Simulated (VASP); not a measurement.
# YRh2: the relaxed cell at several levels, part 2 of 3

How close do the usual functionals, with and without dispersion, come to the cell of YRh2? The start is a cell from a database of measured crystal structures.

VASP 6.6.1, plane waves and PAW; the level of theory is named at each step.

Still holding for the runs below: The k-mesh is coarse for a metal.

So far. Step 2 (Relaxation with PBEsol): It ends with forces that vanish by symmetry and a pressure of -0.05 GPa. The volume lies -2.2 % from that of the database's start, which holds the thermal and zero-point expansion of its experiment. The conventional cell has a = 7.442 Å.

## 3. Relaxation with LDA

This step: LDA; plane waves and PAW (Y_sv, Rh_pv) (VASP 6.6.1).

LDA, the lowest rung, knows the local density alone.

INCAR

```
SYSTEM = YRh2
PREC = Accurate
ENCUT = 520
EDIFF = 1E-06
NELM = 100
ISMEAR = -1
SIGMA = 0.05
LREAL = .FALSE.
ALGO = Normal
GGA = CA
NBANDS = 50
LASPH = .TRUE.
LORBIT = 11
LWAVE = .FALSE.
LCHARG = .FALSE.
KPAR = 2
IBRION = 2
NSW = 60
ISIF = 3
EDIFFG = -0.01
```

POSCAR

```
YRh2
1.0
    0.0000000000      3.7490000000      3.7490000000
    3.7490000000      0.0000000000      3.7490000000
    3.7490000000      3.7490000000      0.0000000000
Y Rh
2 4
Direct
    0.0000000000      0.0000000000      0.0000000000
    0.2500000000      0.2500000000      0.2500000000
    0.6250000000      0.6250000000      0.6250000000
    0.1250000000      0.6250000000      0.6250000000
    0.6250000000      0.6250000000      0.1250000000
    0.6250000000      0.1250000000      0.6250000000
```

KPOINTS

```
Automatic mesh
0
Gamma
5 5 5
0 0 0
```

The projector-augmented-wave data sets are Y_sv and Rh_pv (PBE family, release 64).

Run with:

```
mpirun -np 2 vasp_std
```

The log of the run:

```text
[banner, memory and clock lines left out]
running    2 mpi-ranks, on    1 nodes
 distrk:  each k-point on    1 cores,    2 groups
 distr:  one band on    1 cores,    1 groups

 POSCAR found type information on POSCAR Y Rh
 POSCAR found :  2 types and       6 ions
 [... a notice as in an earlier step ...]

 LDA part: xc-table for (Slater(with rela. corr.)+CA(PZ))
 , standard interpolation
 POSCAR, INCAR and KPOINTS ok, starting setup
 FFT: planning ... GRIDC
 FFT: planning ... GRID_SOFT
 FFT: planning ... GRID
 WAVECAR not read
 entering main loop
       N       E                     dE             d eps       ncg     rms          rms(c)
DAV:   1     0.899092701980E+03    0.89909E+03   -0.48624E+04  1000   0.180E+03
DAV:   2    -0.158484765524E+02   -0.91494E+03   -0.88910E+03  1090   0.539E+02
DAV:   3    -0.545600442641E+02   -0.38712E+02   -0.37427E+02  1402   0.103E+02
DAV:   4    -0.563510592267E+02   -0.17910E+01   -0.17822E+01  1390   0.157E+01
DAV:   5    -0.563864836397E+02   -0.35424E-01   -0.35414E-01  1214   0.227E+00    0.530E+01
DAV:   6    -0.539759278013E+02    0.24106E+01   -0.92250E+00  1016   0.177E+01    0.240E+01
DAV:   7    -0.540214691071E+02   -0.45541E-01   -0.58771E+00  1322   0.103E+01    0.266E+01
DAV:   8    -0.532295745373E+02    0.79189E+00   -0.31447E+00  1182   0.909E+00    0.632E+00
DAV:   9    -0.532296361986E+02   -0.61661E-04   -0.17422E-01  1072   0.235E+00    0.156E+00
DAV:  10    -0.532223564912E+02    0.72797E-02   -0.30612E-02  1262   0.672E-01    0.333E-01
DAV:  11    -0.532226697041E+02   -0.31321E-03   -0.32208E-03  1098   0.282E-01    0.314E-01
DAV:  12    -0.532224567321E+02    0.21297E-03   -0.48435E-04  1124   0.113E-01    0.306E-02
DAV:  13    -0.532224616879E+02   -0.49558E-05   -0.55017E-05  1148   0.276E-02    0.708E-02
DAV:  14    -0.532224612735E+02    0.41435E-06   -0.84513E-06   970   0.115E-02
   1 F= -.53222461E+02 E0= -.53206299E+02  d E =-.532225E+02
 curvature:   0.00 expect dE= 0.000E+00 dE for cont linesearch  0.000E+00
 trial: gam= 0.00000 g(F)=  0.105E-48 g(S)=  0.597E+00 ort = 0.000E+00 (trialstep = 0.100E+01)
 search vector abs. value=  0.597E+00
 bond charge predicted
       N       E                     dE             d eps       ncg     rms          rms(c)
DAV:   1    -0.821188413901E+02   -0.28896E+02   -0.41390E+02  1008   0.136E+02    0.739E+01
DAV:   2    -0.704629649572E+02    0.11656E+02   -0.26024E+02  1034   0.935E+01    0.497E+01
DAV:   3    -0.547838408058E+02    0.15679E+02   -0.37813E+01  1084   0.363E+01    0.199E+01
DAV:   4    -0.532173270898E+02    0.15665E+01   -0.44872E+00  1252   0.727E+00    0.747E+00
DAV:   5    -0.529908573832E+02    0.22647E+00   -0.82538E-01  1402   0.335E+00    0.552E+00
DAV:   6    -0.529587623315E+02    0.32095E-01   -0.38226E-01  1550   0.220E+00    0.299E+00
DAV:   7    -0.529633689683E+02   -0.46066E-02   -0.19034E-01  1612   0.124E+00    0.971E-01
DAV:   8    -0.529638859084E+02   -0.51694E-03   -0.98819E-03  1164   0.335E-01    0.676E-01
DAV:   9    -0.529636817246E+02    0.20418E-03   -0.52568E-04  1060   0.123E-01    0.332E-01
DAV:  10    -0.529635670326E+02    0.11469E-03   -0.16353E-04  1364   0.414E-02    0.336E-02
DAV:  11    -0.529635496959E+02    0.17337E-04   -0.49905E-05  1318   0.245E-02    0.190E-02
DAV:  12    -0.529635492295E+02    0.46635E-06   -0.35365E-06  1092   0.817E-03
   2 F= -.52963549E+02 E0= -.52950113E+02  d E =0.258912E+00
[...]
3 F= -.53336428E+02 E0= -.53321350E+02  d E =-.113967E+00
 curvature:  -0.17 expect dE=-0.598E-04 dE for cont linesearch -0.598E-04
 ZBRENT: interpolating
 opt :   0.3715  next Energy=   -53.336485 (dE=-0.114E+00)
 bond charge predicted
       N       E                     dE             d eps       ncg     rms          rms(c)
DAV:   1    -0.533382482390E+02   -0.18206E-02   -0.24553E-02  1002   0.109E+00    0.460E-01
DAV:   2    -0.533377780274E+02    0.47021E-03   -0.15818E-02  1134   0.685E-01    0.470E-01
DAV:   3    -0.533365292018E+02    0.12488E-02   -0.31091E-03  1134   0.294E-01    0.760E-02
DAV:   4    -0.533364932232E+02    0.35979E-04   -0.49765E-04  1318   0.848E-02    0.904E-02
DAV:   5    -0.533364953019E+02   -0.20787E-05   -0.35078E-05  1116   0.227E-02    0.613E-02
DAV:   6    -0.533364983930E+02   -0.30910E-05   -0.44738E-06  1020   0.935E-03    0.236E-02
DAV:   7    -0.533365000337E+02   -0.16408E-05   -0.37254E-06  1126   0.679E-03    0.671E-03
DAV:   8    -0.533365000243E+02    0.94642E-08   -0.20776E-07   512   0.220E-03
   4 F= -.53336500E+02 E0= -.53321443E+02  d E =-.114039E+00
 curvature:  -0.16 expect dE=-0.215E-05 dE for cont linesearch -0.215E-05
 trial: gam=-0.00476 g(F)=  0.163E-48 g(S)=  0.137E-04 ort = 0.286E-02 (trialstep = 0.874E+00)
 search vector abs. value=  0.413E-09
 reached required accuracy - stopping structural energy minimisation
```

Elapsed: 2 min, on 2 MPI ranks of Intel Xeon Platinum 8259CL at 2.50GHz (Skylake/Cascade Lake), shared host; peak memory 0.44 GiB.

Parts of OUTCAR (step 3):

```text
 Found     10 irreducible k-points:

   NELECT =      82.0000    total number of electrons

 E-fermi :   8.4296

 k-point     1 :       0.0000    0.0000    0.0000
  band No.  band energies     occupation
    ...
     36       7.6222      2.00000
     37       7.6470      2.00000
     38       7.6470      2.00000
     39       7.8595      1.99998
     40       7.8595      1.99998
     41       8.8886      0.00021
     42       8.8886      0.00021
     43       8.8886      0.00021
     44       9.9428      0.00000
     45       9.9428      0.00000
    ...

 k-point     2 :       0.2000    0.0000    0.0000
  band No.  band energies     occupation
    ...
     37       7.6141      2.00000
     38       7.6141      2.00000
     39       8.1729      1.98829
     40       8.1729      1.98829
     41       8.2982      1.86523
     42       9.0734      0.00001
     43       9.0734      0.00001
     44       9.3409      0.00000
     45       9.9426      0.00000
     46      10.1244      0.00000
    ...

  Total       -0.0237982     -0.0237982     -0.0237982     -0.0000000      0.0000000     -0.0000000
  in kB       -0.3784280     -0.3784280     -0.3784280     -0.0000000      0.0000000     -0.0000000
  external PRESSURE =      -0.3784280 kB  Pullay stress =       0.0000000 kB

  energy-cutoff  :      520.00
  volume of cell :      100.76
      direct lattice vectors                 reciprocal lattice vectors
    -0.000000000  3.693295395  3.693295395    -0.135380452  0.135380452  0.135380452
     3.693295395  0.000000000  3.693295395     0.135380452 -0.135380452  0.135380452
     3.693295395  3.693295395  0.000000000     0.135380452  0.135380452 -0.135380452

 POSITION                                       TOTAL-FORCE (eV/Angst)
 -----------------------------------------------------------------------------------
     -0.00000      3.69330      3.69330        -0.000000      0.000000     -0.000000
      1.84665      1.84665      1.84665         0.000000     -0.000000     -0.000000
      4.61662      4.61662      4.61662         0.000000     -0.000000      0.000000
      4.61662      2.76997      2.76997         0.000000     -0.000000      0.000000
      2.76997      2.76997      4.61662         0.000000     -0.000000      0.000000
      2.76997      4.61662      2.76997         0.000000     -0.000000      0.000000
 -----------------------------------------------------------------------------------
    total drift:                                0.000000      0.000000      0.000000

  FREE ENERGIE OF THE ION-ELECTRON SYSTEM (eV)
  ---------------------------------------------------
  free  energy   TOTEN  =       -53.3365000243 eV

  energy  without entropy=      -53.3063857928  energy(sigma->0) =      -53.32144291

 total charge
# of ion       s       p       d       f       tot
--------------------------------------------------
    1        2.247   6.434   1.110   0.057   9.848
    2        2.247   6.434   1.110   0.057   9.848
    3        0.449   6.269   7.192   0.000  13.911
    4        0.449   6.269   7.192   0.000  13.911
    5        0.449   6.269   7.192   0.000  13.911
    6        0.449   6.269   7.192   0.000  13.911
--------------------------------------------------
tot          6.292  37.944  30.990   0.113  75.339

[... 9 parts as in an earlier step ...]

[... 5 further parts left out ...]
```

CONTCAR:

```
YRh2
   1.00000000000000
    -0.0000000000000000    3.6932953951953693    3.6932953951953693
     3.6932953951953693    0.0000000000000000    3.6932953951953693
     3.6932953951953693    3.6932953951953693    0.0000000000000000
  Y               Rh
     2     4
Direct
     1.0000000000000000    0.0000000000000000    0.0000000000000000
     0.2500000000000000    0.2500000000000000    0.2500000000000000
     0.6250000000000000    0.6250000000000000    0.6250000000000000
     0.1250000000000000    0.6250000000000000    0.6250000000000000
     0.6250000000000000    0.6250000000000000    0.1250000000000000
     0.6250000000000000    0.1250000000000000    0.6250000000000000
```

The PAW data sets were made with PBE, though LDA sets exist; this is a small mismatch.

The steps of the relaxation:

| step | energy less that of the first step (eV) | largest force (eV/Å) | pressure (GPa) | volume (Å³) |
| --- | --- | --- | --- | --- |
| 1 | 0.0000 | 0.0000 | -7.56 | 105.38 |
| 2 | 0.2589 | 0.0000 | 17.08 | 93.24 |
| 3 | -0.1140 | 0.0000 | -0.19 | 100.85 |
| 4 | -0.1140 | 0.0000 | -0.04 | 100.76 |

| conventional cell, symmetrised | before | after | change |
| --- | --- | --- | --- |
| a (Å) | 7.498 | 7.387 | -1.5 % |
| b (Å) | 7.498 | 7.387 | -1.5 % |
| c (Å) | 7.498 | 7.387 | -1.5 % |
| volume (Å³/atom) | 17.56 | 16.79 | -4.4 % |

Final coordinates:

```
Y Rh
1.0
     0.00000    3.69330    3.69330
     3.69330    0.00000    3.69330
     3.69330    3.69330    0.00000
Y Rh
2 4
Direct
  0.00000 0.00000 0.00000
  0.25000 0.25000 0.25000
  0.62500 0.62500 0.62500
  0.12500 0.62500 0.62500
  0.62500 0.62500 0.12500
  0.62500 0.12500 0.62500
```

This step gave:

| Item | Value |
| --- | --- |
| free energy (TOTEN) | -53.3365 eV |
| energy at zero smearing | -53.3214 eV |
| Fermi energy | 8.430 eV |
| pressure | -0.03784 GPa |
| SCF cycles over all ionic steps | 45 |

It ends at 16.79 Å³/atom, -4.4 % from the start, with -0.04 GPa left. The conventional cell has a = 7.387 Å.

## 4. Relaxation with PBE

This step: PBE; plane waves and PAW (Y_sv, Rh_pv) (VASP 6.6.1).

PBE, the usual starting point, adds the gradient of the density.

INCAR, as its differences from that of step 3:

```diff
@@ -9,3 +9,3 @@
 ALGO = Normal
-GGA = CA
+GGA = PE
 NBANDS = 50
```

POSCAR is that of step 3.

KPOINTS is that of step 3.

Run with:

```
mpirun -np 2 vasp_std
```

The log of the run:

```text
[banner, memory and clock lines left out]
running    2 mpi-ranks, on    1 nodes
[...]
LDA part: xc-table for (Slater+PW92), standard interpolation
 POSCAR, INCAR and KPOINTS ok, starting setup
[...]
entering main loop
       N       E                     dE             d eps       ncg     rms          rms(c)
DAV:   1     0.907005423056E+03    0.90701E+03   -0.48833E+04  1000   0.180E+03
DAV:   2    -0.832802880079E+01   -0.91533E+03   -0.88953E+03  1088   0.540E+02
DAV:   3    -0.468168262342E+02   -0.38489E+02   -0.37298E+02  1424   0.103E+02
DAV:   4    -0.484516210739E+02   -0.16348E+01   -0.16265E+01  1366   0.152E+01
[...]
DAV:  13    -0.462798317398E+02   -0.21824E-05   -0.25286E-05  1142   0.178E-02    0.512E-02
DAV:  14    -0.462798286841E+02    0.30557E-05   -0.72983E-06   966   0.104E-02    0.214E-03
DAV:  15    -0.462798289086E+02   -0.22456E-06   -0.25510E-07   530   0.279E-03
   1 F= -.46279829E+02 E0= -.46263747E+02  d E =-.462798E+02
[...]
DAV:  10    -0.462578179842E+02    0.16099E-05   -0.39145E-06   982   0.102E-02    0.506E-03
DAV:  11    -0.462578183349E+02   -0.35068E-06   -0.32216E-07   518   0.389E-03
   2 F= -.46257818E+02 E0= -.46240403E+02  d E =0.220106E-01
 trial-energy change:    0.022011  1 .order    0.019964   -0.094373    0.134302
 step:   0.3998(harm=  0.4127)  dis= 0.00000  next Energy=   -46.298564 (dE=-0.187E-01)
[...]
N       E                     dE             d eps       ncg     rms          rms(c)
DAV:   1    -0.480051451038E+02   -0.17473E+01   -0.22709E+01  1000   0.323E+01    0.145E+01
DAV:   2    -0.478881715854E+02    0.11697E+00   -0.17460E+01  1124   0.225E+01    0.156E+01
DAV:   3    -0.463499606940E+02    0.15382E+01   -0.33181E+00  1120   0.975E+00    0.372E+00
DAV:   4    -0.462887479664E+02    0.61213E-01   -0.51418E-01  1302   0.231E+00    0.276E+00
[...]
DAV:   8    -0.462983753217E+02    0.37190E-05   -0.12731E-04  1096   0.379E-02    0.146E-01
DAV:   9    -0.462983872878E+02   -0.11966E-04   -0.41282E-05  1034   0.293E-02    0.192E-02
DAV:  10    -0.462983871444E+02    0.14335E-06   -0.46967E-06  1176   0.880E-03
   3 F= -.46298387E+02 E0= -.46281783E+02  d E =-.185582E-01
[...]
reached required accuracy - stopping structural energy minimisation
```

Run time: 2 min. Hardware: 2 MPI ranks; peak memory 0.51 GiB.

From OUTCAR (step 4):

```text
  Total       -0.0248194     -0.0248194     -0.0248194      0.0000000      0.0000000     -0.0000000
  in kB       -0.3702256     -0.3702256     -0.3702256      0.0000000      0.0000000     -0.0000000
  external PRESSURE =      -0.3702256 kB  Pullay stress =       0.0000000 kB

 POSITION                                       TOTAL-FORCE (eV/Angst)
 -----------------------------------------------------------------------------------
      0.00000      0.00000      0.00000         0.000000      0.000000      0.000000
      1.88642      1.88642      1.88642        -0.000000     -0.000000     -0.000000
      4.71605      4.71605      4.71605         0.000000     -0.000000      0.000000
      4.71605      2.82963      2.82963         0.000000     -0.000000      0.000000
      2.82963      2.82963      4.71605         0.000000     -0.000000      0.000000
      2.82963      4.71605      2.82963         0.000000     -0.000000      0.000000
 -----------------------------------------------------------------------------------
    total drift:                                0.000000      0.000000      0.000000

  FREE ENERGIE OF THE ION-ELECTRON SYSTEM (eV)
  ---------------------------------------------------
  free  energy   TOTEN  =       -46.2983871444 eV

  energy  without entropy=      -46.2651784585  energy(sigma->0) =      -46.28178280

[... 2 parts as in an earlier step ...]

[... 2 further parts left out ...]
[key lines of the parts left out:]
E-fermi :   7.9771
```

The steps of the relaxation:

| step | energy less that of the first step (eV) | largest force (eV/Å) | pressure (GPa) | volume (Å³) |
| --- | --- | --- | --- | --- |
| 1 | 0.0000 | 0.0000 | 3.01 | 105.38 |
| 2 | 0.0220 | 0.0000 | -4.08 | 110.49 |
| 3 | -0.0186 | 0.0000 | -0.04 | 107.41 |

| conventional cell, symmetrised | before | after | change |
| --- | --- | --- | --- |
| a (Å) | 7.498 | 7.546 | +0.6 % |
| b (Å) | 7.498 | 7.546 | +0.6 % |
| c (Å) | 7.498 | 7.546 | +0.6 % |
| volume (Å³/atom) | 17.56 | 17.90 | +1.9 % |

The relaxed structure:

```cif
data_structure
_symmetry_space_group_name_H-M 'P 1'
_symmetry_Int_Tables_number 1
_cell_length_a 5.3356
_cell_length_b 5.3356
_cell_length_c 5.3356
_cell_angle_alpha 60.000
_cell_angle_beta 60.000
_cell_angle_gamma 60.000
_cell_volume 107.41
loop_
_atom_site_label
_atom_site_type_symbol
_atom_site_fract_x
_atom_site_fract_y
_atom_site_fract_z
_atom_site_occupancy
Y1 Y 0.00000 0.00000 0.00000 1
Y2 Y 0.25000 0.25000 0.25000 1
Rh3 Rh 0.62500 0.62500 0.62500 1
Rh4 Rh 0.12500 0.62500 0.62500 1
Rh5 Rh 0.62500 0.62500 0.12500 1
Rh6 Rh 0.62500 0.12500 0.62500 1
```

It ends at 17.90 Å³/atom, +1.9 % from the start, with -0.04 GPa left. The conventional cell has a = 7.546 Å.

## 5. Relaxation with r2SCAN

This step: r2SCAN; plane waves and PAW (Y_sv, Rh_pv) (VASP 6.6.1).

r2SCAN adds the kinetic-energy density, costs more than a GGA and is run with LASPH.

INCAR, as its differences from that of step 4:

```diff
@@ -9,5 +9,5 @@
 ALGO = Normal
-GGA = PE
+METAGGA = R2SCAN
+LASPH = .TRUE.
 NBANDS = 50
-LASPH = .TRUE.
 LORBIT = 11
```

POSCAR is that of step 4.

KPOINTS is that of step 4.

Run with:

```
mpirun -np 2 vasp_std
```

The log of the run:

```text
[banner, memory and clock lines left out]
running    2 mpi-ranks, on    1 nodes
[...]
[... a notice as in an earlier step ...]

 LDA part: xc-table for (None), standard interpolation
 POSCAR, INCAR and KPOINTS ok, starting setup
[...]
entering main loop
       N       E                     dE             d eps       ncg     rms          rms(c)
DAV:   1     0.820671716912E+03    0.82067E+03   -0.49815E+04  1000   0.184E+03
DAV:   2    -0.125047686748E+03   -0.94572E+03   -0.91923E+03  1092   0.555E+02
DAV:   3    -0.166868067115E+03   -0.41820E+02   -0.40421E+02  1448   0.107E+02
DAV:   4    -0.168846022220E+03   -0.19780E+01   -0.19586E+01  1398   0.164E+01
[...]
DAV:  13    -0.141825060421E+03    0.96654E-05   -0.48698E-05   984   0.301E-02    0.226E-02
DAV:  14    -0.141825063734E+03   -0.33128E-05   -0.86042E-06   976   0.149E-02    0.115E-02
DAV:  15    -0.141825063003E+03    0.73083E-06   -0.14107E-06   574   0.716E-03
   1 F= -.14182506E+03 E0= -.14181061E+03  d E =-.141825E+03
[...]
DAV:   8    -0.141824230822E+03   -0.50332E-05   -0.67232E-06  1068   0.135E-02    0.198E-02
DAV:   9    -0.141824230116E+03    0.70604E-06   -0.14087E-06   730   0.553E-03
   2 F= -.14182423E+03 E0= -.14180957E+03  d E =0.832886E-03
 trial-energy change:    0.000833  1 .order    0.000749   -0.002332    0.003830
 step:   0.3597(harm=  0.3784)  dis= 0.00000  next Energy=  -141.825478 (dE=-0.415E-03)
[...]
N       E                     dE             d eps       ncg     rms          rms(c)
DAV:   1    -0.141872166020E+03   -0.47935E-01   -0.64587E-01  1000   0.565E+00    0.231E+00
DAV:   2    -0.141856517652E+03    0.15648E-01   -0.40004E-01  1132   0.350E+00    0.231E+00
DAV:   3    -0.141825928524E+03    0.30589E-01   -0.71728E-02  1132   0.139E+00    0.362E-01
DAV:   4    -0.141825322555E+03    0.60597E-03   -0.90459E-03  1280   0.370E-01    0.303E-01
[...]
DAV:   8    -0.141825466600E+03    0.10129E-05   -0.37502E-06   936   0.114E-02    0.235E-02
DAV:   9    -0.141825467639E+03   -0.10395E-05   -0.13971E-06   734   0.541E-03    0.221E-03
DAV:  10    -0.141825467417E+03    0.22191E-06   -0.18912E-07   512   0.212E-03
   3 F= -.14182547E+03 E0= -.14181094E+03  d E =-.404415E-03
[...]
reached required accuracy - stopping structural energy minimisation
```

Run time: 6.8 min. Hardware: 2 MPI ranks; peak memory 0.54 GiB.

(Continued in part 3 of 3.)

[Lines on the potential files, build, host, timing and source positions are cut from VASP's logs without a mark.]

[Logs are printed without paths, hosts, clocks, repeated set-up lines and the standing remarks that a program may print on its own settings, such as how far it seeks lower states.]

[Hosts, paths, dates, database ids (printed as entryN), source tags and the programs' standing remarks are cut or masked in the printed files.]

[A measured line is paired with the nearest computed mode of its activity, which favours agreement.]

[In band tables of VASP the shares of atoms and orbitals are scaled to a sum of 1 inside the atoms' spheres.]
